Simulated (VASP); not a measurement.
# ErBRh3 (Pm-3m) in VASP: further runs

The runs below take ErBRh3 through single point, with PBEsol+U.

All numbers are computed with VASP 6.6.1; they aren't measurements. Logs are shortened: lines on timing, memory, paths and dates and some standing lists are left out, and cuts for length are marked.

## 1. The cell of the first run

It takes space group Pm-3m (No. 221, cubic). The conventional cell has a = 4.154 Å, b = 4.154 Å, c = 4.154 Å, α = 90.00°, β = 90.00°, γ = 90.00°. Within 3.9 Å of Er (site symmetry m-3m) lie 12 Rh at 2.94 Å and 8 B at 3.60 Å. B (site symmetry m-3m) has 6 Rh at 2.08 Å within 2.8 Å. Within 2.8 Å of Rh (site symmetry 4/mmm) lie 2 B at 2.08 Å.

## 2. Single point, PBEsol+U, collinear spin, ferromagnetic start

Contents of INCAR:

```
SYSTEM = ErBRh3
PREC = Accurate
ENCUT = 600
EDIFF = 1E-6
ISMEAR = -1
SIGMA = 0.1
LREAL = .False.
LASPH = .True.
NELM = 200
ALGO = Normal
ISIF = 2
LWAVE = .False.
LCHARG = .True.
ISPIN = 2
MAGMOM = 2.18 0 0.727 0.727 0.726
LORBIT = 11
NUPDOWN = 4.36
LMAXMIX = 6
LDAU = .True.
LDAUTYPE = 2
LDAUL = 3 -1 -1
LDAUU = 6.5 0 0
LDAUJ = 0 0 0
LDAUPRINT = 1
GGA = PS
LELF = .True.
LVHAR = .True.
NBANDS = 47
GGA_COMPAT = .False.
```

Contents of KPOINTS:

```
regular mesh
0
Gamma
  6 6 6
  0 0 0
```

Contents of POSCAR:

```
ErBRh3
1.0
    4.1540000000      0.0000000000      0.0000000000
    0.0000000000      4.1540000000      0.0000000000
    0.0000000000      0.0000000000      4.1540000000
Er B Rh
1 1 3
Direct
    0.0000000000      0.0000000000      0.0000000000
    0.5000000000      0.5000000000      0.5000000000
    0.0000000000      0.5000000000      0.5000000000
    0.5000000000      0.0000000000      0.5000000000
    0.5000000000      0.5000000000      0.0000000000
```

Potentials or basis: VASP PAW PBE potentials, release 64 (Er, B, Rh_pv).

Command:

```console
$ cat potpaw_PBE.64/Er/POTCAR potpaw_PBE.64/B/POTCAR potpaw_PBE.64/Rh_pv/POTCAR > POTCAR
$ mpirun -np 1 vasp_std > vasp.out
```

OUTCAR:

```text
SYSTEM = ErBRh3
   PREC = Accurate
   ENCUT = 600
   EDIFF = 1E-6
   ISMEAR = -1
   LREAL = .False.
   LASPH = .True.
   NELM = 200
   ISIF = 2
   ISPIN = 2
   LORBIT = 11
   NUPDOWN = 4.36
   GGA = PS

 ion  position               nearest neighbor table
   1  0.000  0.000  0.000-   3 2.94   4 2.94   5 2.94   3 2.94   4 2.94   3 2.94   5 2.94   3 2.94
                             4 2.94   5 2.94   4 2.94   5 2.94
   2  0.500  0.500  0.500-   3 2.08   4 2.08   5 2.08   5 2.08   4 2.08   3 2.08
   3  0.000  0.500  0.500-   2 2.08   2 2.08   4 2.94   5 2.94   1 2.94   5 2.94   1 2.94   4 2.94
                             1 2.94   1 2.94   4 2.94   5 2.94   5 2.94   4 2.94
   4  0.500  0.000  0.500-   2 2.08   2 2.08   3 2.94   5 2.94   1 2.94   5 2.94   1 2.94   3 2.94
                             5 2.94   5 2.94   1 2.94   3 2.94   1 2.94   3 2.94
   5  0.500  0.500  0.000-   2 2.08   2 2.08   3 2.94   4 2.94   1 2.94   3 2.94   4 2.94   1 2.94
                             4 2.94   4 2.94   1 2.94   3 2.94   3 2.94   1 2.94

  LATTYP: Found a simple cubic cell.
 ALAT       =     4.1540000000

  Lattice vectors:

 A1 = (   4.1540000000,   0.0000000000,   0.0000000000)
 A2 = (   0.0000000000,   4.1540000000,   0.0000000000)
 A3 = (   0.0000000000,   0.0000000000,   4.1540000000)

Analysis of symmetry for initial positions (statically):
=====================================================================
 Subroutine PRICEL returns:
 Original cell was already a primitive cell.

 Routine SETGRP: Setting up the symmetry group for a
 simple cubic supercell.

 Subroutine GETGRP returns: Found 48 space group operations
 (whereof 48 operations were pure point group operations)
 out of a pool of 48 trial point group operations.

The static configuration has the point symmetry O_h .

Analysis of symmetry for dynamics (positions and initial velocities):
=====================================================================
 Subroutine PRICEL returns:
 Original cell was already a primitive cell.

 Routine SETGRP: Setting up the symmetry group for a
 simple cubic supercell.

 Subroutine GETGRP returns: Found 48 space group operations
 (whereof 48 operations were pure point group operations)
 out of a pool of 48 trial point group operations.

[... 198 lines left out ...]
  o =  0.9958  v =  0.0000  0.0000  0.0000 -0.0000  0.5626 -0.0000 -0.8267  0.0000  0.0000  0.0000  0.0000  0.0000  0.0000  0.0000      0.0000  0.0000  0.0000  0.0000  0.0000  0.0000  0.0000  0.0000  0.0000  0.0000  0.0000  0.0000  0.0000  0.0000
  o =  0.9967  v =  0.0000 -0.0000 -0.0000 -0.0000  0.0000  1.0000  0.0000  0.0000  0.0000  0.0000  0.0000  0.0000  0.0000  0.0000      0.0000  0.0000  0.0000  0.0000  0.0000  0.0000  0.0000  0.0000  0.0000  0.0000  0.0000  0.0000  0.0000  0.0000
  o =  0.9967  v = -0.5626 -0.0000  0.8267  0.0000  0.0000  0.0000  0.0000  0.0000  0.0000  0.0000  0.0000  0.0000  0.0000  0.0000      0.0000  0.0000  0.0000  0.0000  0.0000  0.0000  0.0000  0.0000  0.0000  0.0000  0.0000  0.0000  0.0000  0.0000
  o =  0.9967  v =  0.0000 -0.0000  0.0000 -0.0000 -0.8267  0.0000 -0.5626  0.0000  0.0000  0.0000  0.0000  0.0000  0.0000  0.0000      0.0000  0.0000  0.0000  0.0000  0.0000  0.0000  0.0000  0.0000  0.0000  0.0000  0.0000  0.0000  0.0000  0.0000

 number of electron      70.0000025 magnetization       4.3599998

 Free energy of the ion-electron system (eV)
  ---------------------------------------------------
  ext. energy  EPLUGINS =         0.00000000
  ---------------------------------------------------
  free energy    TOTEN  =       -39.36127514 eV

  energy without entropy =      -39.28370084  energy(sigma->0) =      -39.32248799

 E-fermi :   7.8062     XC(G=0): -13.1838

 val. band max:        9.1991069243   @ k =   0.0000   0.1667   0.1667
 cond. band min:       7.8305775725   @ k =   0.0000   0.0000   0.3333
 fundamental gap:     -1.3685293518
 Fermi energy:         9.3115703467

 spin component 1

 k-point     1 :       0.0000    0.0000    0.0000
  band No.  band energies     occupation
      1     -41.9862      1.00000
      2     -38.4476      1.00000
      3     -38.4476      1.00000
      4     -38.4475      1.00000
      5     -37.9677      1.00000
      6     -37.9677      1.00000
[... 2393 lines left out ...]
     46      16.3340      0.00000
     47      16.7327      0.00000

 [... further k-points ...]
[... 5 lines left out ...]
  --------------------------------------------------------------------------------------
  -------------------------------------------------------------------------------------
  Total       -0.2514874     -0.2514874     -0.2463361      0.0000000      0.0000000     -0.0000000
  in kB       -5.6211787     -5.6211787     -5.5060368      0.0000000      0.0000000     -0.0000000
  external PRESSURE =      -5.5827981 kB  Pullay stress =       0.0000000 kB

 VOLUME and BASIS-vectors are now :
 -----------------------------------------------------------------------------
  energy-cutoff  :      600.00
  volume of cell :       71.68
      direct lattice vectors                 reciprocal lattice vectors
     4.154000000  0.000000000  0.000000000     0.240731825  0.000000000  0.000000000
     0.000000000  4.154000000  0.000000000     0.000000000  0.240731825  0.000000000
     0.000000000  0.000000000  4.154000000     0.000000000  0.000000000  0.240731825

 POSITION                                       TOTAL-FORCE (eV/Angst)
 -----------------------------------------------------------------------------------
      0.00000      0.00000      0.00000         0.000000      0.000000      0.000000
      2.07700      2.07700      2.07700         0.000000      0.000000      0.000000
      0.00000      2.07700      2.07700         0.000000      0.000000      0.000000
      2.07700      0.00000      2.07700         0.000000      0.000000      0.000000
      2.07700      2.07700      0.00000         0.000000      0.000000      0.000000
 -----------------------------------------------------------------------------------
    total drift:                                0.000000      0.000000      0.000000

  FREE ENERGIE OF THE ION-ELECTRON SYSTEM (eV)
  ---------------------------------------------------
  free  energy   TOTEN  =       -39.3612751413 eV

  energy  without entropy=      -39.2837008354  energy(sigma->0) =      -39.32248799

 total charge

# of ion       s       p       d       f       tot
--------------------------------------------------
    1        2.124   5.803   0.573  10.984  19.484
    2        0.752   1.168   0.000   0.000   1.920
    3        0.384   6.292   7.247   0.000  13.922
    4        0.384   6.292   7.247   0.000  13.922
    5        0.384   6.292   7.247   0.000  13.922
--------------------------------------------------
tot          4.028  25.846  22.313  10.984  63.171

 magnetization (x)

# of ion       s       p       d       f       tot
--------------------------------------------------
    1        0.005  -0.014   0.024   2.956   2.971
    2       -0.003  -0.001   0.000   0.000  -0.005
    3        0.003   0.010   0.419   0.000   0.432
    4        0.003   0.010   0.419   0.000   0.432
    5        0.003   0.010   0.419   0.000   0.432
--------------------------------------------------
tot          0.011   0.015   1.281   2.956   4.263
```

OSZICAR:

```text
N       E                     dE             d eps       ncg     rms          rms(c)
DAV:   1     0.805839909110E+03    0.80584E+03   -0.38209E+04 13312   0.866E+03
DAV:   2     0.737409492598E+02   -0.73210E+03   -0.68478E+03 11352   0.143E+03
DAV:   3    -0.257360597984E+02   -0.99477E+02   -0.91602E+02 11742   0.267E+02
[... 16 lines left out ...]
DAV:  20    -0.393609851578E+02    0.62194E-05   -0.22738E-03 14028   0.132E+00    0.207E+00
DAV:  21    -0.393611820030E+02   -0.19685E-03   -0.90933E-04 14014   0.806E-01    0.791E-01
DAV:  22    -0.393612169800E+02   -0.34977E-04   -0.35747E-04 13736   0.239E-01    0.919E-01
DAV:  23    -0.393612587318E+02   -0.41752E-04   -0.48504E-05 13611   0.171E-01    0.525E-01
DAV:  24    -0.393612753249E+02   -0.16593E-04   -0.15235E-05 13081   0.715E-02    0.213E-01
DAV:  25    -0.393612751413E+02    0.18365E-06   -0.57395E-06  9391   0.451E-02
   1 F= -.39361275E+02 E0= -.39322488E+02  d E =-.775743E-01  mag=     4.3600
```

stdout:

```text
POSCAR found type information on POSCAR ErB Rh
 POSCAR found :  3 types and       5 ions
 scaLAPACK will be used
 -----------------------------------------------------------------------------
|                                                                             |
|                                                                             |
|     You enforced a specific xc type in the INCAR file but a different       |
|     I HOPE YOU KNOW WHAT YOU ARE DOING!                                     |
|                                                                             |
 -----------------------------------------------------------------------------

 LDA part: xc-table for (Slater+PW92), standard interpolation
 POSCAR, INCAR and KPOINTS ok, starting setup
 FFT: planning ... GRIDC
 FFT: planning ... GRID_SOFT
 FFT: planning ... GRID
 WAVECAR not read
 entering main loop
```

Wall time 22 min (1 thread of Intel Xeon 8259CL, shared host); peak memory 0.44 GiB.

What came out:

| Property | Result |
| --- | --- |
| Free energy | -39.3613 eV |
| Pressure | -0.6 GPa |
| Net moment | 4.36 μB per cell |
| Site moments | Er +2.97; B -0.01; Rh +0.43 μB |
| Valence electrons inside the program's atomic spheres | Er 19.48; B 1.92; Rh 13.92 |

Eigenvalues of the final occupation matrices:
```csv
site,spin,trace,eigenvalues
site 1 f,1,6.97,1.00 1.00 1.00 1.00 1.00 1.00 1.00
site 1 f,2,4.01,0.01 0.01 0.01 0.99 0.99 0.99 0.99
```

Caveat: the magnetic or orbital state may not be the lowest; the PAW data sets were made with another functional, which shifts forces and pressure a little; spin-orbit coupling is left out, which moves the levels of the heavy elements; the total moment is fixed, so each spin has its own Fermi level. The state reached can hang on the start; a lower one may exist.

## 3. Single point, PBEsol+U, collinear spin, ferromagnetic start

Contents of INCAR:

```
SYSTEM = ErBRh3
PREC     = Accurate       ! precision mode
ENCUT    = 600            ! plane-wave cutoff, eV
EDIFF    = 1E-6           ! SCF threshold, eV
ISMEAR   = -1             ! smearing method
SIGMA    = 0.1            ! smearing width, eV
LREAL    = .False.        ! projectors in reciprocal space
LASPH    = .True.         ! aspherical terms in the spheres
NELM     = 200            ! most SCF steps
ALGO     = Normal         ! electronic algorithm
ISIF     = 2              ! what is computed and relaxed
LWAVE    = .False.        ! write WAVECAR
LCHARG   = .False.        ! write CHGCAR
ISPIN    = 2              ! spin polarisation
MAGMOM   = 2.495 0 0.832 0.832 0.831 ! initial moments
LORBIT   = 11             ! projections on sites
NUPDOWN  = 4.99           ! fixed moment
LMAXMIX  = 6              ! l up to which the mixer works
LDAU     = .True.         ! DFT+U
LDAUTYPE = 2            
LDAUL    = 3 -1 -1        ! shell
LDAUU    = 6.5 0 0        ! U, eV
LDAUJ    = 0 0 0        
LDAUPRINT= 1            
GGA      = PS             ! functional
NBANDS   = 47             ! bands
GGA_COMPAT= .False.
```

KPOINTS is that of step 2.

POSCAR is that of step 2.

Potentials or basis: VASP PAW PBE potentials, release 64 (Er, B, Rh_pv).

Command:

```console
$ cat potpaw_PBE.64/Er/POTCAR potpaw_PBE.64/B/POTCAR potpaw_PBE.64/Rh_pv/POTCAR > POTCAR
$ mpirun -np 1 vasp_std > vasp.out
```

Wall time 22 min (1 thread of Intel Xeon 8259CL, shared host); peak memory 0.44 GiB.

Results (log left out):

- Free energy: -38.8328 eV
- Pressure: 1.4 GPa
- Net moment: 4.99 μB per cell
- Site moments: Er +2.99; B +0.02; Rh +0.60 μB
- Valence electrons inside the program's atomic spheres: Er 19.48; B 1.93; Rh 13.92

Eigenvalues of the final occupation matrices:
| site | spin | trace | eigenvalues |
| --- | --- | --- | --- |
| site 1 f | 1 | 6.98 | 1.00 1.00 1.00 1.00 1.00 1.00 1.00 |
| site 1 f | 2 | 4.02 | 0.01 0.01 0.01 0.99 0.99 0.99 0.99 |

Caveat: the magnetic or orbital state may not be the lowest; the PAW data sets were made with another functional, which shifts forces and pressure a little; spin-orbit coupling is left out, which moves the levels of the heavy elements; the total moment is fixed, so each spin has its own Fermi level. The state reached can hang on the start; a lower one may exist.
